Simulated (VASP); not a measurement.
# Al17N16 (a cell with a defect) in VASP: settings compared, part 2 of 2

VASP 6.6.1.

## (3) Single point, r2SCAN

POSCAR reads:

```
Al17N16
1.0
    6.2595139100      0.0000000600      0.0000000000
   -3.1297570100      5.4208980300      0.0000000000
    0.0000000000      0.0000000000     10.0348065900
Al N
17 16
Direct
    0.3347533400      0.1697310500      0.2306956800
    0.1761698200      0.3479309100      0.5099974700
    0.3378302700      0.1699400200      0.7537559600
    0.1668104800      0.3358214000      0.9968781400
    0.3351912700      0.6718718800      0.2412178400
    0.1822985900      0.8179081600      0.5244514700
    0.3300224600      0.6582977600      0.7575578600
    0.1774475700      0.8372612600      0.9864804100
    0.8328770100      0.1683859500      0.2313978700
    0.6677320600      0.3297533400      0.5035734000
    0.8340654100      0.1698926600      0.7531542300
    0.6670597000      0.3348270800      0.9953204900
    0.8454613400      0.6956307900      0.1969534300
    0.6379414300      0.8151266400      0.5238166000
    0.8327366500      0.6626073000      0.7505612100
    0.6588652800      0.8378825000      0.9852384600
   -0.0185444400     -0.0390706200      0.3786599400
    0.3217800000      0.1544670300      0.4462516000
    0.1727907200      0.3456300600      0.1828480700
    0.3353077900      0.1743051900      0.9391729800
    0.1680321000      0.3304805600      0.6926257200
    0.3328050400      0.6649891700      0.4391837900
    0.1903446300      0.8383465800      0.1701690900
    0.3275576400      0.6598975600      0.9361980100
    0.1750378100      0.8326395500      0.7048839800
    0.8325049500      0.1535721300      0.4440777800
    0.6740145300      0.3459578800      0.1869268900
    0.8352339400      0.1749162700      0.9380589000
    0.6661163900      0.3274441000      0.6927491500
    0.8398755000      0.6746653900      0.4803773300
    0.6473790400      0.8390902300      0.1678113600
    0.8338274800      0.6718827000      0.9417719600
    0.6626614000      0.8314804200      0.7040985400
```

INCAR.step1 reads:

```
SYSTEM = Al17N16
PREC = Accurate
ENCUT = 580
ISMEAR = -1
SIGMA = 0.01
LREAL = Auto
LASPH = .True.
NELM = 120
NELECT = 130.0
NBANDS = 88
GGA = PE
ALGO = Normal
EDIFF = 1E-5
LWAVE = .True.
LCHARG = .False.
GGA_COMPAT = .False.
```

INCAR.step2 reads:

```
SYSTEM = Al17N16
PREC = Accurate
ENCUT = 580
EDIFF = 1E-6
ISMEAR = -1
SIGMA = 0.01
LREAL = Auto
LASPH = .True.
NELM = 120
ALGO = Normal
ISIF = 2
LWAVE = .False.
LCHARG = .False.
METAGGA = R2SCAN
LMIXTAU = .True.
NELECT = 130.0
NBANDS = 88
ISTART = 1
GGA_COMPAT = .False.
```

KPOINTS reads:

```
Automatic mesh
0
Gamma
  1 1 1
  0.25 0.25 0.25
```

Potentials or basis: VASP PAW PBE potentials, release 64 (Al, N).

Run with:

```console
> cat potpaw_PBE.64/Al/POTCAR potpaw_PBE.64/N/POTCAR > POTCAR
> cp INCAR.step1 INCAR
> mpirun -np 1 vasp_std > vasp.out
> cp INCAR.step2 INCAR
> mpirun -np 1 vasp_std > vasp.out
```

OUTCAR:

```text
SYSTEM = Al17N16
   PREC = Accurate
   ENCUT = 580
   EDIFF = 1E-6
   ISMEAR = -1
   LREAL = Auto
   LASPH = .True.
   NELM = 120
   ISIF = 2
   METAGGA = R2SCAN
   NELECT = 130.0
   ISTART = 1

 ion  position               nearest neighbor table
   1  0.335  0.170  0.231-  27 1.89  19 1.89  23 1.90  18 2.16  17 2.43   4 2.96  12 2.97  13 3.04
                             8 3.04   5 3.12   9 3.12   9 3.14   5 3.14  13 3.26  10 3.28   2 3.35
   2  0.176  0.348  0.510-  21 1.84  22 1.86  18 1.95  26 1.98  17 2.48  14 2.91   6 2.93   7 3.00
                             3 3.06  11 3.07  10 3.13  10 3.14   5 3.22   6 3.34   1 3.35  14 3.36
   3  0.338  0.170  0.754-  20 1.86  29 1.88  21 1.89  25 1.89   8 2.95   6 2.99  12 3.01   4 3.05
                             2 3.06   7 3.08  10 3.08  15 3.09  11 3.11  11 3.15  15 3.17   7 3.18
   4  0.167  0.336  0.997-  24 1.86  19 1.87  20 1.88  28 1.89   1 2.96   9 2.97   7 2.97  11 3.04
                             3 3.05   5 3.05   8 3.11  16 3.11  12 3.13  12 3.13  16 3.15   8 3.16
   5  0.335  0.672  0.241-  23 1.83  31 1.85  19 1.86  22 1.99   4 3.05   8 3.10  16 3.11   9 3.11
                             1 3.12   1 3.14   9 3.15  13 3.15  13 3.17   2 3.22   6 3.27  14 3.28
   6  0.182  0.818  0.524-  25 1.81  22 1.85  30 1.92  18 1.99  17 2.38  14 2.86   7 2.87   2 2.93
                            15 2.96   3 2.99  10 3.13  10 3.15   5 3.27   2 3.34
   7  0.330  0.658  0.758-  24 1.79  25 1.86  33 1.88  21 1.89   6 2.87  14 2.88  16 2.90   8 2.92
                             4 2.97   2 3.00  11 3.08   3 3.08  15 3.13  15 3.13   3 3.18  11 3.18
   8  0.177  0.837  0.986-  23 1.84  24 1.85  20 1.89  32 1.92  13 2.78   7 2.92   3 2.95  16 3.01
                            15 3.02   1 3.04  12 3.09   5 3.10   4 3.11   4 3.16  12 3.17  16 3.25
   9  0.833  0.168  0.231-  27 1.88  31 1.90  19 1.91  26 2.14  17 2.44   4 2.97  12 2.98  13 3.02
                            16 3.05   5 3.11   1 3.12   1 3.14   5 3.15  10 3.25  13 3.28   2 3.36
  10  0.668  0.330  0.504-  30 1.88  29 1.90  26 1.94  18 1.96  15 3.07  11 3.07   3 3.08   2 3.13
                             6 3.13   2 3.14  14 3.14  14 3.14   6 3.15   9 3.25   1 3.28
  11  0.834  0.170  0.753-  28 1.86  29 1.87  33 1.90  21 1.91  16 2.94  14 3.00  12 3.02   4 3.04
                             2 3.07  10 3.07   7 3.08  15 3.09   3 3.11   3 3.15  15 3.17   7 3.18
  12  0.667  0.335  0.995-  28 1.87  20 1.88  32 1.90  27 1.92  13 2.81   1 2.97   9 2.98   3 3.01
                            11 3.02  15 3.03  16 3.09   8 3.09   4 3.13   4 3.13   8 3.17  16 3.18
  13  0.845  0.696  0.197-  31 1.88  23 1.90  27 1.90  17 2.32  32 2.56  16 2.78   8 2.78  12 2.81
                             9 3.02   1 3.04   5 3.15   5 3.17   1 3.26   9 3.28
  14  0.638  0.815  0.524-  33 1.81  22 1.86  30 1.92  26 2.01  17 2.37   6 2.86   7 2.88   2 2.91
                            15 2.96  11 3.00  10 3.14  10 3.14   5 3.28   2 3.36
  15  0.833  0.663  0.751-  33 1.90  29 1.91  25 1.91  32 1.92  14 2.96   6 2.96   8 3.02  16 3.02
                            12 3.03  10 3.07  11 3.09   3 3.09   7 3.13   7 3.13   3 3.17  11 3.17
  16  0.659  0.838  0.985-  31 1.83  24 1.86  28 1.89  32 1.90  13 2.78   7 2.90  11 2.94   8 3.01
                            15 3.02   9 3.05  12 3.09   5 3.11   4 3.11   4 3.15  12 3.18   8 3.25
  17  0.981  0.961  0.379-  30 1.86  26 1.97  18 1.97  13 2.32  14 2.37   6 2.38   1 2.43   9 2.44
                             2 2.48
  18  0.322  0.154  0.446-   2 1.95  10 1.96  17 1.97   6 1.99   1 2.16
  19  0.173  0.346  0.183-   5 1.86   4 1.87   1 1.89   9 1.91
  20  0.335  0.174  0.939-   3 1.86   4 1.88  12 1.88   8 1.89
  21  0.168  0.330  0.693-   2 1.84   7 1.89   3 1.89  11 1.91
  22  0.333  0.665  0.439-   6 1.85  14 1.86   2 1.86   5 1.99
  23  0.190  0.838  0.170-   5 1.83   8 1.84  13 1.90   1 1.90
  24  0.328  0.660  0.936-   7 1.79   8 1.85   4 1.86  16 1.86
  25  0.175  0.833  0.705-   6 1.81   7 1.86   3 1.89  15 1.91
  26  0.833  0.154  0.444-  10 1.94  17 1.97   2 1.98  14 2.01   9 2.14
  27  0.674  0.346  0.187-   9 1.88   1 1.89  13 1.90  12 1.92
  28  0.835  0.175  0.938-  11 1.86  12 1.87  16 1.89   4 1.89
  29  0.666  0.327  0.693-  11 1.87   3 1.88  10 1.90  15 1.91
  30  0.840  0.675  0.480-  17 1.86  10 1.88   6 1.92  14 1.92
  31  0.647  0.839  0.168-  16 1.83   5 1.85  13 1.88   9 1.90
  32  0.834  0.672  0.942-  16 1.90  12 1.90   8 1.92  15 1.92  13 2.56
  33  0.663  0.831  0.704-  14 1.81   7 1.88  15 1.90  11 1.90

  LATTYP: Found a hexagonal cell.
 ALAT       =     6.2595139100
 C/A-ratio  =     1.6031287308

  Lattice vectors:

 A1 = (   6.2595139100,   0.0000000600,   0.0000000000)
 A2 = (  -3.1297570100,   5.4208980300,   0.0000000000)
[... 171 lines left out ...]
   EDIFF  = 0.1E-05   stopping-criterion for ELM
   LREAL  =      T    real-space projection
   EDIFFG = 0.1E-04   stopping-criterion for IOM
   NSW    =      0    number of steps for IOM
   IBRION =     -1    ionic relax: 0-MD 1-quasi-New 2-CG
   NFREE  =      0    steps in history (QN), initial steepest desc. (CG)
   ISIF   =      2    stress and relaxation
   ISYM   =      2    0-nonsym 1-usesym 2-fastsym
   POTIM  = 0.5000    time-step for ionic-motion
   TEBEG  =    0.0;   TEEND  =   0.0 temperature during run
   PSTRESS=    0.0 pullay stress
   NELECT =     130.0000    total number of electrons
   NUPDOWN=      -1.0000    fix difference up-down
   EMIN   =  10.00;   EMAX   =-10.00  energy-range for DOS
   EFERMI =   0.00;   METHOD = LEGACY
   ISMEAR =    -1;   SIGMA  =   0.01  broadening in eV -4-tet -1-fermi 0-gaus
   EFERMI_NEDOS =   21; number of points for ismear=-14 and -15
   IALGO  =     38    algorithm
   IMIX   =      4    mixing-type and parameters
     AMIX     =   0.40;   BMIX     =  1.00
     AMIX_MAG =   1.60;   BMIX_MAG =  1.00
  volume/ion in A,a.u.               =      10.32        69.63
  Fermi-wavevector in a.u.,A,eV,Ry     =   1.187633  2.244301 19.190645  1.410473
  Thomas-Fermi vector in A             =   2.323780
   LORBIT       =      0    0 simple, 1 ext, 2 COOP (PROOUT), +10 PAW based schemes
   METAGGA = R2SCAN    functional components
   LHFCALC =     F    Hartree Fock is set to
   AEXX    =    0.0000 exact exchange contribution
   IVDW    =     0    specifies the selected vdW correction
   LEPSILON=     F    determine dielectric tensor
   LRPA    =     F    only Hartree local field effects (RPA)
 non-spin polarized calculation
  energy-cutoff  :      580.00
  volume of cell :      340.50
 maximum number of plane-waves:     10794
 NGX is ok and might be reduce to    50
   NGX = 25   NGY = 25   NGZ = 39

 number of electron     130.0000003 magnetization

 Free energy of the ion-electron system (eV)
  ---------------------------------------------------
  ext. energy  EPLUGINS =         0.00000000
  ---------------------------------------------------
  free energy    TOTEN  =      -317.29461448 eV

  energy without entropy =     -317.29461448  energy(sigma->0) =     -317.29461448

 E-fermi :  10.0674     XC(G=0): -11.4674

 val. band max:        9.7817699610   @ k =   0.5000  -0.2500   0.2500
 cond. band min:      11.7061323051   @ k =   0.2500   0.2500   0.2500
 fundamental gap:      1.9243623441
 Fermi energy:        10.0673663093

 k-point     1 :       0.2500    0.2500    0.2500
  band No.  band energies     occupation
      1      -9.6358      2.00000
      2      -9.0948      2.00000
      3      -8.9053      2.00000
      4      -8.8482      2.00000
      5      -8.4273      2.00000
      6      -8.4066      2.00000
[... 469 lines left out ...]
     76      13.7251      0.00000
     77      13.9221      0.00000
 [bands above 77 left out]

------------------------ aborting loop because EDIFF is reached ----------------------------------------

  FORCE on cell =-STRESS in cart. coord.  units (eV):
  Direction    XX          YY          ZZ          XY          YZ          ZX
  --------------------------------------------------------------------------------------
  -------------------------------------------------------------------------------------
  Total       -4.9820280    -12.9045978     23.8896558     -1.4560633     -2.1343598      0.1567547
  in kB      -23.4420661    -60.7203407    112.4086206     -6.8512528    -10.0428591      0.7375821
  external PRESSURE =       9.4154046 kB  Pullay stress =       0.0000000 kB

 VOLUME and BASIS-vectors are now :
 -----------------------------------------------------------------------------
  energy-cutoff  :      580.00
  volume of cell :      340.50
      direct lattice vectors                 reciprocal lattice vectors
     6.259513910  0.000000060  0.000000000     0.159756813  0.092235641  0.000000000
    -3.129757010  5.420898030  0.000000000    -0.000000002  0.184471279  0.000000000
     0.000000000  0.000000000 10.034806590     0.000000000  0.000000000  0.099653141

 POSITION                                       TOTAL-FORCE (eV/Angst)
 -----------------------------------------------------------------------------------
      1.56418      0.92009      2.31499         0.012409     -0.155860     -0.039909
      0.01380      1.88610      5.11773        -0.128474     -0.010238     -0.014777
      1.58278      0.92123      7.56380         0.108678     -0.081169      0.086428
     -0.00689      1.82045     10.00348        -0.067652      0.119396      0.041844
     -0.00466      3.64215      2.42057         0.112387     -0.072869     -0.166614
     -1.41875      4.43380      5.26277        -0.133357      0.013407      0.009836
[... 25 lines left out ...]
      3.11653      3.64221      9.45050         0.199173     -0.163440     -0.073849
      1.54561      4.50737      7.06549        -0.221204      0.122340     -0.028123
 -----------------------------------------------------------------------------------
    total drift:                               -0.008391      0.011655      0.084385

  FREE ENERGIE OF THE ION-ELECTRON SYSTEM (eV)
  ---------------------------------------------------
  free  energy   TOTEN  =      -317.2946144767 eV

  energy  without entropy=     -317.2946144767  energy(sigma->0) =     -317.29461448
```

Wall time 12 min (1 thread of Intel Xeon 6975P-C (Granite Rapids), shared host); peak memory 0.56 GiB.

Results:

```yaml
Free_energy: -317.2946 eV
Largest_force: 0.372 eV/Å
```

Forces on the atoms (eV/Å):
```
Al   0.012 -0.156 -0.040
Al  -0.128 -0.010 -0.015
Al   0.109 -0.081  0.086
Al  -0.068  0.119  0.042
Al   0.112 -0.073 -0.167
Al  -0.133  0.013  0.010
Al   0.137 -0.023  0.075
Al  -0.142  0.065  0.162
Al   0.249 -0.161 -0.014
Al  -0.124  0.124  0.046
Al   0.121 -0.127  0.054
Al  -0.131  0.106  0.031
Al   0.150  0.083 -0.021
Al   0.028  0.065 -0.024
Al   0.091 -0.032  0.055
Al  -0.116  0.009  0.083
Al   0.031  0.097  0.313
N   -0.062 -0.092 -0.081
N   -0.076  0.134  0.014
N    0.196 -0.106 -0.091
N   -0.194  0.169 -0.053
N    0.118 -0.067  0.279
N   -0.116  0.020 -0.353
N    0.206 -0.020 -0.058
N   -0.148  0.068 -0.150
N    0.278 -0.059  0.213
N   -0.204  0.092 -0.061
N    0.147 -0.138 -0.017
N   -0.145  0.076 -0.081
N   -0.028 -0.015 -0.055
N   -0.146 -0.041 -0.083
N    0.199 -0.163 -0.074
N   -0.221  0.122 -0.028
```

Levels at points of the mesh, in eV from the Fermi level:
```csv
k point,band 63,band 64,band 65,band 66,band 67,band 68
"(0.25, 0.25, 0.25)",-4.41,-4.19,-0.42,1.64,2.02,2.06
```

Caveat: the k points lie up to 0.58 Å⁻¹ apart; the cell carries a net charge on a neutralising background, which shifts energy and pressure; the cell is charged against a uniform background, so pressure and absolute levels hang on convention; the PAW data sets were made with another functional, which shifts forces and pressure a little.
